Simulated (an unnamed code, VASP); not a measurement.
# Al36Ga12HN47 (H_N): VASP beside the unnamed code, part 2 of 2

Aim: how closely do two programs agree when they are given the same cell, functional and k mesh? Of the first pair: The structure shown is the start of the unnamed-code relaxation below; VASP solves that cell, so the two are compared at the walk's first step.

VASP 6.6.1 and the unnamed code.

So far: The structure; the unnamed code: relaxation, PBEsol.

### 3. VASP: single point, PBEsol, start cell, pair 1

Level of this step: PBEsol, spin-polarised from a ferromagnetic start; plane waves and PAW (Al, Ga_d, N, H) (VASP).

The same cell, functional and mesh now go to VASP, with its own data sets.

Lines of VASP's logs that name or quote its potential files are left out.

Contents of INCAR:

```
SYSTEM = Al36Ga12HN47
PREC = Accurate
ENCUT = 520
EDIFF = 1E-06
NELM = 200
ISMEAR = 0
SIGMA = 0.01
LREAL = Auto
ALGO = Normal
GGA = PS
NELECT = 501
NBANDS = 320
ISPIN = 2
MAGMOM = 0 0 0 0 0 0 0 0 -0 0 0 0 0 0 0 0 0 0 0 -0 0 -0 0 0 0 0.01 0 0.02 0 0.01 0 0 0 0 0 0.03 0 0 0 0 0 0 0 0 -0 0 -0 -0 0 -0 0 0 0 0 0 0 0 0 -0 0 0 -0 0 0.02 0 0 0 0 0 0 0 0.04 0 0 0 0 0 0.01 0 0 0.02 0 0.03 -0 0.01 0 0.02 0 0 0 -0 0.02 0 0 0 0.01
LORBIT = 11
LWAVE = .FALSE.
LCHARG = .FALSE.
ISIF = 2
ISYM = 0
NUPDOWN = 1
LASPH = .TRUE.
GGA_COMPAT = .FALSE.
NCORE = 2
```

Contents of POSCAR:

```
Al36Ga12HN47
1.0
   10.0869203595      0.0000000000      0.0002527838
    0.0000000000      9.3901567821      0.0000000000
   -0.0064481587      0.0000000000     10.8360190400
Al Ga N H
36 12 47 1
Direct
    0.2463901939      0.1673924128      0.0806839406
    0.9959515306      0.1671653665      0.4155312026
[... 1 atom line left out ...]
    0.2502667495      0.1693146384      0.5796648855
[... 3 atom lines left out ...]
    0.0023749091      0.4991553505      0.4215961953
[... 1 atom line left out ...]
    0.2546333436      0.5018332611      0.5847029808
[... 1 atom line left out ...]
    0.0001888680      0.3385107484      0.6668719320
[... 3 atom lines left out ...]
    0.2531324737      0.8365226675      0.5812671599
[... 1 atom line left out ...]
    0.0051301841      0.6665395632      0.6675950528
[... 1 atom line left out ...]
    0.4968369467      0.1694950401      0.4154229880
[... 1 atom line left out ...]
    0.7512303887      0.1617050743      0.5823526221
    0.5044654538      0.1678257389      0.9199303215
    0.5006413347      0.0049611525      0.6675195401
[... 1 atom line left out ...]
    0.5041129461      0.5034542138      0.4182805098
    0.5012571191      0.3382038313      0.1675889719
    0.7522766576      0.4952110074      0.5835360581
    0.5004711313      0.4962076894      0.9206416537
    0.5025956782      0.3327836875      0.6616739898
[... 1 atom line left out ...]
    0.5014285178      0.8293634687      0.4144632111
[... 1 atom line left out ...]
    0.7521318068      0.8379263715      0.5822801575
[... 1 atom line left out ...]
    0.4963188449      0.6687710488      0.6674248644
[... 2 atom lines left out ...]
    0.2542842966      0.3353817272      0.3331878347
    0.2490489798      0.3362048231      0.8292638663
    0.2526674538      0.6635635746      0.3305570170
    0.2507520656      0.6618581717      0.8348298928
[... 2 atom lines left out ...]
    0.7526311631      0.3297497658      0.3310405541
    0.7530078040      0.3303643456      0.8353932951
    0.7510831355      0.6701616540      0.3363395842
    0.7538523538      0.6693627323      0.8321221479
[... 2 atom lines left out ...]
    0.3081042477      0.1645039626      0.4193458963
[... 7 atom lines left out ...]
    0.3108971386      0.5041384409      0.4225511595
[... 3 atom lines left out ...]
    0.3117714815      0.4948477547      0.9191932159
    0.3120381036      0.3384601635      0.6619719009
[... 2 atom lines left out ...]
    0.3124134564      0.8380100761      0.4178950785
[... 4 atom lines left out ...]
    0.3123919238      0.6695985111      0.6669278640
[... 2 atom lines left out ...]
    0.8077604373      0.1667745317      0.4212366917
[... 2 atom lines left out ...]
    0.5578975460      0.1650593314      0.5866969178
[... 2 atom lines left out ...]
    0.5512416554      0.3310421830      0.3341538661
[... 1 atom line left out ...]
    0.8078314310      0.4985398123      0.4195474165
[... 1 atom line left out ...]
    0.5529390870      0.3288490354      0.8334990177
    0.8165697350      0.4972183222      0.9188491223
    0.8137678208      0.3345326466      0.6591337895
    0.5513743828      0.6639055284      0.3327287086
[... 1 atom line left out ...]
    0.8152826448      0.8376840965      0.4209122273
[... 1 atom line left out ...]
    0.5578103431      0.6698298171      0.8300829817
    0.5657087798      0.8338459284      0.5855018319
[... 1 atom line left out ...]
    0.8125754202      0.6620365500      0.6652363352
    0.5565605494      0.5012756559      0.5824820247
```

Contents of KPOINTS:

```
Points of the shifted mesh
1
Reciprocal
 0.2500000000  0.2500000000  0.2500000000 1
```

PAW data sets: Al, Ga_d, N and H (PBE family, release 64).

The run is started by

```
$ mpirun -np 8 vasp_std
```

Numbers of over 12 decimals in the logs are rounded to 6 here.

What it wrote:

```text
[banner, memory and clock lines left out]
running    8 mpi-ranks, on    1 nodes
[...]
|                                                                             |
|               ----> ADVICE to this user running VASP <----                  |
|                                                                             |
|     You enforced a specific xc type in the INCAR file but a different       |
|     [... a line on the potential file left out ...]
|     I HOPE YOU KNOW WHAT YOU ARE DOING!                                     |
|                                                                             |

 LDA part: xc-table for (Slater+PW92), standard interpolation
 POSCAR, INCAR and KPOINTS ok, starting setup
[...]
entering main loop
       N       E                     dE             d eps       ncg     rms          rms(c)
DAV:   1     0.713048904659E+04    0.71305E+04   -0.18191E+05  1280   0.197E+03
DAV:   2     0.132074002356E+04   -0.58097E+04   -0.54378E+04  1336   0.580E+02
DAV:   3    -0.558343400763E+03   -0.18791E+04   -0.17312E+04  1776   0.245E+02
DAV:   4    -0.787953550929E+03   -0.22961E+03   -0.22613E+03  1824   0.914E+01
DAV:   5    -0.799771223939E+03   -0.11818E+02   -0.11729E+02  1952   0.236E+01BRMIX: very serious problems
 the old and the new charge density differ
 old charge density:   500.00000 new  501.00000
    0.556E+01
DAV:   6    -0.695892879651E+03    0.10388E+03   -0.38709E+02  2288   0.599E+01    0.190E+01
DAV:   7    -0.697330169957E+03   -0.14373E+01   -0.46022E+01  1472   0.135E+01    0.135E+01
DAV:   8    -0.696656046201E+03    0.67412E+00   -0.78997E+00  1880   0.113E+01    0.626E+00
DAV:   9    -0.696496485351E+03    0.15956E+00   -0.23633E+00  1736   0.515E+00    0.176E+00
[...]
DAV:  20    -0.696496543903E+03   -0.42284E-05   -0.50593E-05  1648   0.213E-02    0.591E-03
DAV:  21    -0.696496544678E+03   -0.77559E-06   -0.15820E-05  1400   0.148E-02    0.274E-03
DAV:  22    -0.696496544906E+03   -0.22767E-06   -0.46150E-06  1040   0.995E-03
   1 F= -.69649654E+03 E0= -.69649654E+03  d E =-.559561E-14  mag=     1.0000
```

OUTCAR, selected parts (step 3):

```text
  FREE ENERGIE OF THE ION-ELECTRON SYSTEM (eV)
  ---------------------------------------------------
  free  energy   TOTEN  =      -696.4965449058 eV

  energy  without entropy=     -696.4965449058  energy(sigma->0) =     -696.49654491

 magnetization (x)
# of ion       s       p       d       tot
------------------------------------------
    1        0.000   0.000   0.000   0.000
    2        0.000   0.000   0.000   0.001
    3        0.000   0.000   0.000   0.000
    4       -0.001  -0.002   0.000  -0.003
    5        0.000  -0.000   0.000   0.000
    6        0.000   0.000   0.000   0.000
    7       -0.000   0.000   0.000  -0.000
    8       -0.003  -0.004   0.000  -0.007
    9        0.000   0.000   0.000   0.001
   10       -0.000  -0.000   0.000  -0.001
   11        0.000   0.000   0.000   0.001
   12        0.002   0.003   0.000   0.005
   13        0.000   0.000   0.000   0.000
[...]
--------------------------------------------------
tot          0.164   0.204   0.003   0.370
```

The run ends at a pressure of 3.20 GPa, with forces up to 2.0 eV/Å.

### 4. Side by side

Known differences besides the potentials themselves: VASP starts from the moments at which the unnamed code ended; fixed occupations in the unnamed code, narrow Gaussian smearing in VASP; the cutoff is 420 eV in the unnamed code and 520 eV in VASP (PREC = Accurate, projectors in real space); the unnamed code makes its cores anew for this functional, VASP keeps those of its PBE data sets. Total energies have different zeros and are not compared.

Forces on 10 of the 96 atoms, those with the largest forces and the largest differences (eV/Å; atoms numbered as in POSCAR):

```tsv
atom	unnamed code x, y, z	VASP x, y, z
Al21	-0.135, 1.909, 0.680	-0.132, 1.925, 0.690
Al28	-0.834, 0.839, -0.066	-0.864, 0.783, -0.013
Al29	0.046, 0.334, -1.976	0.048, 0.337, -2.010
Ga46	-0.867, 0.838, -1.352	-0.868, 0.838, -1.352
N62	1.297, 1.033, 0.632	1.313, 1.043, 0.637
N78	0.733, -0.182, -1.027	0.742, -0.264, -1.022
N87	0.063, -1.405, 1.101	0.087, -1.428, 1.109
N88	0.974, 0.872, -1.406	0.975, 0.884, -1.410
N92	-0.088, -0.085, 1.885	-0.075, -0.098, 1.888
H96	0.230, 0.075, 0.173	0.180, 0.128, 0.140
```

The forces differ by 15 meV/Å r.m.s., which is 2.2 % of the r.m.s. force of 0.697 eV/Å (both taken over all components). At the cell compared the moments add up to 1.98 μB in the unnamed code and 0.50 μB in VASP, so unlike magnetic states are compared. The cell carries a charge of -1 e against a uniform background, so its pressure also hangs on how the neutralising background is counted, and in a defect's cell a gap may be the spacing between its levels.

### 5. The unnamed code: relaxation, PBEsol

This run makes the geometry at which the two programs are then compared.

The structure compared here is the end of the unnamed-code relaxation.

This is the run of step 2 again, met here at its other cell.

### 6. VASP: single point, PBEsol, relaxed atoms in a fixed cell, pair 2

The same cell, functional and mesh now go to VASP, with its own data sets.

INCAR is that of step 3.

Contents of POSCAR:

```
Al36Ga12HN47
1.0
   10.0869203600      0.0000000000      0.0002527800
    0.0000000000      9.3901567800      0.0000000000
   -0.0064481600      0.0000000000     10.8360190400
Al Ga N H
36 12 47 1
Direct
    0.2490667017      0.1666398344      0.0819490571
    0.0003304553      0.1666566248      0.4158832521
[... 1 atom line left out ...]
    0.2524604220      0.1675297845      0.5822403068
[... 3 atom lines left out ...]
    0.0035518667      0.4999612542      0.4161563339
[... 1 atom line left out ...]
    0.2558980252      0.5017439578      0.5822997418
[... 1 atom line left out ...]
    0.0062743908      0.3323964212      0.6642088289
[... 3 atom lines left out ...]
    0.2488983677      0.8360287360      0.5822704110
[... 1 atom line left out ...]
    0.0036408100      0.6670123266      0.6636174972
[... 1 atom line left out ...]
    0.5012771231      0.1683168420      0.4171973137
[... 1 atom line left out ...]
    0.7500323839      0.1671695867      0.5819844393
    0.4992930066      0.1666456530      0.9151708771
    0.5014264663      0.0003380373      0.6649646617
[... 1 atom line left out ...]
    0.5014384971      0.4959348938      0.4237831526
[... 1 atom line left out ...]
    0.7544589041      0.4943364454      0.5850301247
    0.5001875692      0.5007444016      0.9143429397
    0.5046363769      0.3535414372      0.6592661888
[... 1 atom line left out ...]
    0.5003144035      0.8301738856      0.4177684782
    0.5000011583      0.6656714237      0.1652985371
    0.7498366441      0.8310801157      0.5820882753
[... 1 atom line left out ...]
    0.4943946824      0.6572764179      0.6681191486
[... 2 atom lines left out ...]
    0.2496680430      0.3331065837      0.3308097585
    0.2514424669      0.3339944370      0.8314625498
    0.2494904852      0.6669037219      0.3312382702
    0.2477148325      0.6682605805      0.8337644025
[... 2 atom lines left out ...]
    0.7481020753      0.3341651813      0.3327144898
    0.7477206726      0.3340698411      0.8287519385
    0.7487268601      0.6647449742      0.3327815373
    0.7471155023      0.6653287110      0.8282757916
[... 2 atom lines left out ...]
    0.3131302180      0.1669538008      0.4182650084
[... 7 atom lines left out ...]
    0.3101482456      0.5000775222      0.4158024199
[... 3 atom lines left out ...]
    0.3119094313      0.5011054169      0.9192141558
    0.3112727045      0.3333227518      0.6621505869
[... 2 atom lines left out ...]
    0.3122519957      0.8334693238      0.4189093910
[... 4 atom lines left out ...]
    0.3045716562      0.6719617768      0.6644349820
[... 2 atom lines left out ...]
    0.8125485383      0.1662348729      0.4180703107
[... 2 atom lines left out ...]
    0.5614647059      0.1703445629      0.5836108010
[... 2 atom lines left out ...]
    0.5546577902      0.3314862668      0.3281698473
[... 1 atom line left out ...]
    0.8161880486      0.4995968041      0.4184267708
[... 1 atom line left out ...]
    0.5537375600      0.3316504690      0.8325008391
    0.8115246995      0.4999922908      0.9177605993
    0.8202163563      0.3270655576      0.6623160078
    0.5549456822      0.6643371533      0.3325291696
[... 1 atom line left out ...]
    0.8116331122      0.8331153871      0.4180361808
[... 1 atom line left out ...]
    0.5532327001      0.6719256443      0.8362763949
    0.5605633788      0.8273505944      0.5843318389
[... 1 atom line left out ...]
    0.8159758579      0.6675450400      0.6598369222
    0.6295228309      0.5008818807      0.6923694774
```

KPOINTS is that of step 3.

The run is started by

```
$ mpirun -np 8 vasp_std
```

What it wrote:

```text
[banner, memory and clock lines left out]
running    8 mpi-ranks, on    1 nodes
[...]
[... a notice as in an earlier step ...]

 LDA part: xc-table for (Slater+PW92), standard interpolation
 POSCAR, INCAR and KPOINTS ok, starting setup
[...]
entering main loop
       N       E                     dE             d eps       ncg     rms          rms(c)
DAV:   1     0.709913455639E+04    0.70991E+04   -0.18192E+05  1280   0.197E+03
DAV:   2     0.132662932735E+04   -0.57725E+04   -0.54021E+04  1312   0.580E+02
DAV:   3    -0.570275267664E+03   -0.18969E+04   -0.17542E+04  1824   0.246E+02
DAV:   4    -0.792077732657E+03   -0.22180E+03   -0.21882E+03  1816   0.904E+01
DAV:   5    -0.802450893093E+03   -0.10373E+02   -0.10296E+02  1920   0.228E+01BRMIX: very serious problems
 the old and the new charge density differ
 old charge density:   500.00000 new  501.00000
    0.550E+01
DAV:   6    -0.699940962948E+03    0.10251E+03   -0.36686E+02  2304   0.592E+01    0.187E+01
DAV:   7    -0.701346111935E+03   -0.14051E+01   -0.39779E+01  1488   0.128E+01    0.131E+01
DAV:   8    -0.700694204046E+03    0.65191E+00   -0.54951E+00  2040   0.110E+01    0.291E+00
DAV:   9    -0.700495674403E+03    0.19853E+00   -0.11414E+00  2160   0.704E+00    0.116E+00
[...]
DAV:  17    -0.700512220973E+03   -0.60406E-05   -0.69856E-05  1416   0.308E-02    0.653E-03
DAV:  18    -0.700512221729E+03   -0.75689E-06   -0.11073E-05  1112   0.164E-02    0.501E-03
DAV:  19    -0.700512222122E+03   -0.39250E-06   -0.36878E-06   992   0.885E-03
   1 F= -.70051222E+03 E0= -.70051222E+03  d E =-.467797E-40  mag=     1.0000
```

From OUTCAR (step 6):

```text
  FREE ENERGIE OF THE ION-ELECTRON SYSTEM (eV)
  ---------------------------------------------------
  free  energy   TOTEN  =      -700.5122221220 eV

  energy  without entropy=     -700.5122221220  energy(sigma->0) =     -700.51222212

 magnetization (x)
# of ion       s       p       d       tot
------------------------------------------
    1       -0.000   0.000   0.000   0.000
    2        0.000  -0.000   0.000   0.000
    3       -0.000   0.000   0.000   0.000
    4        0.001   0.002   0.000   0.003
    5        0.000   0.000   0.000   0.000
    6       -0.000   0.000   0.000   0.000
    7        0.000   0.000   0.000   0.000
    8        0.002   0.002   0.000   0.004
    9       -0.000  -0.000   0.000  -0.000
   10       -0.000   0.000   0.000   0.000
   11        0.000   0.000   0.000   0.000
   12        0.001   0.001   0.000   0.002
   13        0.000   0.000   0.000   0.000
[...]
--------------------------------------------------
tot          0.098   0.247   0.003   0.348
```

The run ends at a pressure of 1.83 GPa, with forces up to 0.020 eV/Å.

### 7. Comparison

What differs besides the data sets and the points named for the pairs above, as far as they apply: site moments are counted in spheres of each program's own size. Total energies have different zeros and are not compared.

Both answers:

```tsv
quantity	unnamed code	VASP	difference
total moment, fixed by the input (μB)	1.00	1.00	0.00
moment on Al36 (μB)	0.04	0.06	-0.03
moment on Al28 (μB)	0.02	0.05	-0.04
```

The largest component of a force difference here is 12 meV/Å. The cell carries a charge of -1 e against a uniform background, so its pressure also hangs on how the neutralising background is counted, and in a defect's cell a gap may be the spacing between its levels.

### 8. What came out

* r.m.s. force difference (single point, PBEsol, start cell, pair 1): 2.2 % of the r.m.s. force
* difference in moment on Al28 (single point, PBEsol, relaxed atoms in a fixed cell, pair 2): -0.035 μB

In words: The r.m.s. force difference is 2.2 % of the r.m.s. force (single point, PBEsol, start cell, pair 1), within the 3 % picked in this series as the mark of a large difference. The single point, PBEsol, start cell, pair 1 pair compares unlike magnetic states, so its differences don't measure the programs. The single point, PBEsol, relaxed atoms in a fixed cell, pair 2 pair compares unlike magnetic states, so its differences don't measure the programs. Such differences can come from data sets, numerical settings and the points named under the comparisons, not from the functional's error against experiment.

[Lines on the potential files, build, host, timing and source positions are cut from VASP's logs without a mark.]

[Logs are printed without paths, hosts, clocks, repeated set-up lines and the standing remarks that a program may print on its own settings, such as how far it seeks lower states.]

[Hosts, paths, dates, database ids (printed as entryN), source tags and the programs' standing remarks are cut or masked in the printed files.]

[VASP runs that did not converge can be left out without a line of their own.]
